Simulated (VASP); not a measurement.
# Sr3Sc2Fe2As2O5 with r2SCAN: from relaxation to properties, part 2 of 8

Aim: relax Sr3Sc2Fe2As2O5 with r2SCAN, compute its properties on that cell and hold them against experiment. The start is a computed cell from the Materials Project.

VASP 6.6.1; r2SCAN, spin-polarised from a ferromagnetic start; plane waves and PAW (Sr_sv, Sc_sv, Fe, As, O).

So far: The starting structure; Relaxing cell and atoms (r2SCAN).

## Step 2: Relaxing cell and atoms (r2SCAN) (continued)

OUTCAR, selected parts (step 2):

```text
ion  position               nearest neighbor table
   1  0.500  0.500  0.000-  14 2.93  14 2.93  14 2.93  14 2.93  10 3.05  11 3.05  12 3.05  13 3.05
                            11 3.05  10 3.05  12 3.05  13 3.05   5 3.54   5 3.54   4 3.54   4 3.54
   2  0.634  0.366  0.732-  13 2.57  12 2.57  13 2.57  12 2.57   9 3.36   9 3.36   9 3.36   9 3.36
                             5 3.42   5 3.42   5 3.42   5 3.42   1 3.74   7 3.86   6 3.86   6 3.86
   3  0.366  0.634  0.268-  10 2.57  10 2.57  11 2.57  11 2.57   8 3.36   8 3.36   8 3.36   8 3.36
                             4 3.42   4 3.42   4 3.42   4 3.42   1 3.74   6 3.86   7 3.86   6 3.86
   4  0.929  0.071  0.142-  14 1.98  11 2.09  10 2.09  10 2.09  11 2.09   3 3.42   3 3.42   3 3.42
                             3 3.42   1 3.54   1 3.54   1 3.54   1 3.54
   5  0.071  0.929  0.858-  14 1.98  13 2.09  12 2.09  13 2.09  12 2.09   2 3.42   2 3.42   2 3.42
                             2 3.42   1 3.54   1 3.54   1 3.54   1 3.54
   6  0.750  0.750  0.500-   8 2.62   9 2.62   8 2.62   9 2.62   7 2.93   7 2.93   7 2.93   7 2.93
                             3 3.86   2 3.86   2 3.86   3 3.86
   7  0.250  0.250  0.500-   8 2.62   9 2.62   8 2.62   9 2.62   6 2.93   6 2.93   6 2.93   6 2.93
                             3 3.86   2 3.86   2 3.86   3 3.86
   8  0.807  0.193  0.385-   6 2.62   6 2.62   7 2.62   7 2.62   3 3.36   3 3.36   3 3.36   3 3.36

  LATTYP: Found a body centered tetragonal cell.
 ALAT       =     4.1492620000
 C/A-ratio  =     6.7435230651

 Subroutine GETGRP returns: Found 16 space group operations
 (whereof 16 operations were pure point group operations)

The static configuration has the point symmetry D_4h.

 Found     40 irreducible k-points:

   k-points           NKPTS =     40   k-points in BZ     NKDIM =     40   number of bands    NBANDS=     79

   dimension x,y,z NGX =    32 NGY =   32 NGZ =  108
   dimension x,y,z NGXF=    64 NGYF=   64 NGZF=  216

   ENCUT  =  520.0 eV  38.22 Ry    6.18 a.u.   7.71  7.71 26.58*2*pi/ulx,y,z

   NELECT =     108.0000    total number of electrons

 k-points in reciprocal lattice and weights: Automatic mesh
   0.00000000  0.00000000  0.00000000       0.003
   0.14285714  0.00000000  0.00000000       0.023
   0.28571429  0.00000000  0.00000000       0.023
   0.42857143  0.00000000  0.00000000       0.023
   0.14285714  0.14285714  0.00000000       0.012
   0.28571429  0.14285714  0.00000000       0.047
   0.42857143  0.14285714 -0.00000000       0.047
  -0.42857143  0.14285714 -0.00000000       0.047
  -0.28571429  0.14285714 -0.00000000       0.047
[...]
0.00000000  0.00000000  0.42857143       0.006
  -0.14285714  0.00000000  0.42857143       0.012

 average (electrostatic) potential at core
       1 -41.9992       2 -40.5915       3 -40.5915       4 -50.0851       5 -50.0851
       6 -50.9118       7 -50.9118       8 -54.2884       9 -54.2884      10 -74.1202
      11 -74.1202      12 -74.1202      13 -74.1202      14 -74.7047

 E-fermi :   4.2324

 spin component 1
 k-point     1 :       0.0000    0.0000    0.0000
  band No.  band energies     occupation
    ...
     52       1.9161      1.00000
     53       1.9161      1.00000
     54       2.5590      1.00000
     55       2.5590      1.00000
     56       3.8943      1.00000
     57       5.0069      0.00000
     58       5.0069      0.00000
     59       6.8670      0.00000
     60       6.9115      0.00000
     61       6.9756      0.00000
    ...

 k-point     2 :       0.1429    0.0000    0.0000
  band No.  band energies     occupation
    ...
     52       1.7470      1.00000
     53       1.7836      1.00000
     54       1.8409      1.00000
     55       2.8964      1.00000
     56       3.8988      1.00000
     57       4.2656      0.17391
     58       4.9389      0.00000
     59       7.0404      0.00000
     60       7.0815      0.00000
     61       7.2303      0.00000
    ...

 k-point     3 :       0.2857    0.0000    0.0000
  band No.  band energies     occupation
    ...
     53       1.3966      1.00000
     54       1.4237      1.00000
     55       3.4617      1.00000
     56       3.5541      1.00000
     57       3.8070      1.00000
     58       4.7427      0.00000
     59       7.1842      0.00000
     60       7.3098      0.00000
     61       7.6148      0.00000
     62       7.6636      0.00000
    ...

 k-point     4 :       0.4286    0.0000    0.0000
  band No.  band energies     occupation
    ...
     53       1.1157      1.00000
     54       1.2961      1.00000
     55       3.3826      1.00000
     56       3.5615      1.00000
     57       3.9983      1.00000
     58       4.4294      0.00000
     59       7.3432      0.00000
     60       7.5976      0.00000
     61       7.6619      0.00000
     62       7.7344      0.00000
    ...

 k-point     5 :       0.1429    0.1429    0.0000
  band No.  band energies     occupation
    ...
     53       1.7781      1.00000
     54       1.9593      1.00000
     55       2.4795      1.00000
     56       3.8673      1.00000
     57       4.0911      0.99997
     58       4.3805      0.00001
     59       7.1218      0.00000
     60       7.1842      0.00000
     61       7.3911      0.00000
     62       7.6521      0.00000
    ...

 k-point     6 :       0.2857    0.1429    0.0000
  band No.  band energies     occupation
    ...
     54       1.6177      1.00000
     55       2.8518      1.00000
     56       3.3925      1.00000
     57       3.6716      1.00000
     58       4.1656      0.97054
     59       7.2058      0.00000
     60       7.4616      0.00000
     61       7.6193      0.00000
     62       7.8105      0.00000
     63       8.0442      0.00000
    ...

  Total        0.0319568      0.0319568      0.0325542      0.0000000      0.0000000     -0.0000000
  in kB        0.2233597      0.2233597      0.2275356      0.0000000      0.0000000     -0.0000000
  external PRESSURE =       0.2247517 kB  Pullay stress =       0.0000000 kB

  energy-cutoff  :      520.00
  volume of cell :      229.23
      direct lattice vectors                 reciprocal lattice vectors
    -0.000000000 -4.086680113 -0.000000000    -0.000000000 -0.244697400  0.036428638
    -4.086680113  0.000000000 -0.000000000    -0.244697400  0.000000000 -0.036428638
     2.043340056 -2.043340056-13.725464965     0.000000000  0.000000000 -0.072857277

 POSITION                                       TOTAL-FORCE (eV/Angst)
 -----------------------------------------------------------------------------------
      0.00000     -4.08668    -13.72546         0.000000     -0.000000      0.000000
      0.00000     -4.08668     -9.97093        -0.000000      0.000000     -0.000802
     -2.04334     -2.04334     -3.75454         0.000000     -0.000000      0.000802
      0.00000     -4.08668     -1.98301         0.000000     -0.000000     -0.001628
     -2.04334     -2.04334    -11.74245        -0.000000      0.000000      0.001628
     -2.04334     -4.08668     -6.86273        -0.000000     -0.000000      0.000000
      0.00000     -2.04334     -6.86273        -0.000000      0.000000      0.000000
      0.00000     -4.08668     -5.40251        -0.000000      0.000000     -0.005958
     -2.04334     -2.04334     -8.32295         0.000000     -0.000000      0.005958
     -2.04334     -4.08668     -2.24379        -0.000000      0.000000     -0.004496
     -0.00000     -2.04334     -2.24379        -0.000000      0.000000     -0.004496
      0.00000     -2.04334    -11.48168         0.000000     -0.000000      0.004496
     -2.04334     -4.08668    -11.48168         0.000000     -0.000000      0.004496
     -2.04334     -2.04334    -13.72546         0.000000     -0.000000      0.000000
 -----------------------------------------------------------------------------------
    total drift:                                0.000000     -0.000000     -0.000000

  FREE ENERGIE OF THE ION-ELECTRON SYSTEM (eV)
  ---------------------------------------------------
  free  energy   TOTEN  =      -190.4581855206 eV

  energy  without entropy=     -190.4529899822  energy(sigma->0) =     -190.45558775

 reached required accuracy - stopping structural energy minimisation

 total charge
# of ion       s       p       d       tot
------------------------------------------
    1        1.993   5.857   0.139   7.989
    2        2.008   5.887   0.234   8.129
    3        2.008   5.887   0.234   8.129
    4        2.226   6.283   1.134   9.643
    5        2.226   6.283   1.134   9.643
    6        0.375   0.433   6.058   6.865
    7        0.375   0.433   6.058   6.865
    8        1.198   1.648   0.036   2.882
    9        1.198   1.648   0.036   2.882
   10        1.561   3.508   0.000   5.069
   11        1.561   3.508   0.000   5.069
   12        1.561   3.508   0.000   5.069
   13        1.561   3.508   0.000   5.069
   14        1.563   3.506   0.000   5.069
--------------------------------------------------
tot         21.417  51.894  15.061  88.372

 magnetization (x)
# of ion       s       p       d       tot
------------------------------------------
    1        0.000   0.000   0.000   0.000
    2        0.000   0.001   0.007   0.009
    3        0.000   0.001   0.007   0.009
    4        0.001   0.001   0.003   0.005
    5        0.001   0.001   0.003   0.005
    6        0.038   0.044   3.185   3.267
    7        0.038   0.044   3.185   3.267
    8        0.011   0.059   0.002   0.072
    9        0.011   0.059   0.002   0.072
   10        0.001   0.008   0.000   0.008
   11        0.001   0.008   0.000   0.008
   12        0.001   0.008   0.000   0.008
   13        0.001   0.008   0.000   0.008
   14        0.001   0.004   0.000   0.005
--------------------------------------------------
tot          0.102   0.246   6.394   6.742

[... 6 further parts left out ...]
```

CONTCAR:

```
Sr3Sc2Fe2As2O5
   1.00000000000000
    -0.0000000000000000   -4.0866801127674703   -0.0000000000000000
    -4.0866801127674703    0.0000000000000000   -0.0000000000000000
     2.0433400563837352   -2.0433400563837352  -13.7254649647081042
  Sr              Sc              Fe              As              O
     3     2     2     2     5
Direct
     0.5000000000000000    0.5000000000000000    1.0000000000000000
     0.6367726139606857    0.3632273860393145    0.7264547720786362
     0.3632273860393145    0.6367726139606857    0.2735452279213641
     0.9277614700495593    0.0722385299504408    0.1444770599008815
     0.0722385299504408    0.9277614700495593    0.8555229400991183
     0.7500000000000000    0.7500000000000000    0.5000000000000000
     0.2500000000000000    0.2500000000000000    0.5000000000000000
     0.8031938148876427    0.1968061851123574    0.3936123702247148
     0.1968061851123574    0.8031938148876427    0.6063876297752850
     0.9182618949171167    0.5817381050828833    0.1634762101657592
     0.4182618949171167    0.0817381050828832    0.1634762101657592
     0.0817381050828832    0.4182618949171167    0.8365237898342405
     0.5817381050828833    0.9182618949171167    0.8365237898342405
     0.0000000000000000    1.0000000000000000    1.0000000000000000
```

The magnetic state follows from one typed start and may not be the lowest. The PAW data sets were made with PBE, which is usual practice but a small mismatch for other functionals. The run keeps the 16 symmetry operations of its start, so it cannot find a distortion of lower symmetry.

Step by step:

| step | energy less that of the first step (eV) | largest force (eV/Å) | pressure (GPa) | volume (Å³) |
| --- | --- | --- | --- | --- |
| 1 | 0.0000 | 1.0590 | -4.46 | 240.86 |
| 2 | -0.1684 | 0.5074 | 3.06 | 224.55 |
| 3 | -0.2078 | 0.6113 | 0.61 | 229.29 |
| 4 | -0.2525 | 0.3382 | 0.38 | 229.62 |
| 5 | -0.2670 | 0.3403 | 0.16 | 229.93 |
| 6 | -0.2816 | 0.1790 | -0.13 | 230.72 |
| 7 | -0.2819 | 0.1130 | -0.10 | 230.62 |
| 8 | -0.2882 | 0.0973 | -0.06 | 230.43 |
| 9 | -0.2965 | 0.0615 | 0.02 | 229.86 |
| 10 | -0.2980 | 0.0150 | -0.17 | 229.93 |
| 11 | -0.2982 | 0.0244 | -0.22 | 229.96 |
| 12 | -0.2988 | 0.0115 | -0.01 | 229.34 |
| 13 | -0.2988 | 0.0115 | 0.01 | 229.29 |
| 14 | -0.2988 | 0.0119 | -0.01 | 229.27 |
| 15 | -0.2988 | 0.0126 | 0.00 | 229.25 |
| 16 | -0.2989 | 0.0060 | 0.02 | 229.23 |

| conventional cell, symmetrised | before | after | change |
| --- | --- | --- | --- |
| a (Å) | 4.149 | 4.087 | -1.5 % |
| b (Å) | 4.149 | 4.087 | -1.5 % |
| c (Å) | 27.981 | 27.451 | -1.9 % |
| volume (Å³/atom) | 17.20 | 16.37 | -4.8 % |

The atoms that moved most (Å, as changes of fractional coordinates times the final cell):

| atom | dx | dy | dz | length |
| --- | --- | --- | --- | --- |
| As9 | 0.000 | 0.000 | 0.115 | 0.115 |
| As8 | 0.000 | 0.000 | -0.115 | 0.115 |
| Sr3 | 0.000 | 0.000 | -0.082 | 0.082 |
| Sr2 | 0.000 | 0.000 | 0.082 | 0.082 |
| O12 | 0.000 | 0.000 | 0.054 | 0.054 |
| O11 | 0.000 | 0.000 | -0.054 | 0.054 |
| O10 | 0.000 | 0.000 | -0.054 | 0.054 |
| O13 | 0.000 | 0.000 | 0.054 | 0.054 |

Final coordinates:

```xyz
14
Lattice="0.0000 -4.0867 0.0000 -4.0867 0.0000 0.0000 2.0433 -2.0433 -13.7255" Properties=species:S:1:pos:R:3 pbc="T T T"
Sr   -2.0433   -2.0433    0.0000
Sr    0.0000   -4.0867   -9.9709
Sr   -2.0433   -2.0433   -3.7545
Sc    0.0000   -4.0867   -1.9830
Sc   -2.0433   -2.0433  -11.7425
Fe   -2.0433   -4.0867   -6.8627
Fe    0.0000   -2.0433   -6.8627
As    0.0000   -4.0867   -5.4025
As   -2.0433   -2.0433   -8.3230
O    -2.0433   -4.0867   -2.2438
O     0.0000   -2.0433   -2.2438
O     0.0000   -2.0433  -11.4817
O    -2.0433   -4.0867  -11.4817
O     0.0000    0.0000    0.0000
```

This step gave:

```yaml
electrons: 108
bands: 79
irreducible_k_points: 40
symmetry_operations: 16
free_energy_toten: -190.4582 eV
energy_at_zero_smearing: -190.4556 eV
fermi_energy: 4.232 eV
pressure: 0.02248 GPa
moment_of_the_cell_from_the_last_line_of_the_log: 7.107 μB
metallic: yes
scf_cycles_over_all_ionic_steps: 145
```

Spin moment in the PAW sphere by atom:

| atom | spin moment in the PAW sphere (μB) |
| --- | --- |
| Sr1 | 0.00 |
| Sr2 | 0.01 |
| Sr3 | 0.01 |
| Sc4 | 0.01 |
| Sc5 | 0.01 |
| Fe6 | 3.27 |
| Fe7 | 3.27 |
| As8 | 0.07 |
| As9 | 0.07 |
| O10 | 0.01 |
| O11 | 0.01 |
| O12 | 0.01 |
| O13 | 0.01 |
| O14 | 0.01 |

It ends with a largest force of 0.006 eV/Å and a pressure of 0.02 GPa.

Wall times in the study that this comes from, which may hold more runs than are used here (VASP, r2SCAN, spin-polarised, Sr3Sc2Fe2As2O5, 14 atoms, cutoff 520 eV), all on 8 MPI ranks of Intel Xeon 6975P-C (Granite Rapids), shared host:

| run | k-mesh | runs | wall time |
| --- | --- | --- | --- |
| cell relaxation | 7×7×7 | 2 | 8.5 to 72 min each |
| SCF | 7×7×7 | 1 | 8.8 min |
| SCF and bands | 7×7×7 | 1 | 25 min |
| SCF and DOS | 10×10×10 | 1 | 28 min |
| SCF and field gradients | 7×7×7 | 1 | 9.2 min |

(Continued in part 3 of 8.)

[Lines on the potential files, build, host, timing and source positions are cut from VASP's logs without a mark.]

[Logs are printed without paths, hosts, clocks, repeated set-up lines and the standing remarks that a program may print on its own settings, such as how far it seeks lower states.]

[Hosts, paths, dates, database ids (printed as entryN), source tags and the programs' standing remarks are cut or masked in the printed files.]

[A measured line is paired with the nearest computed mode of its activity, which favours agreement.]

[In band tables of VASP the shares of atoms and orbitals are scaled to a sum of 1 inside the atoms' spheres.]
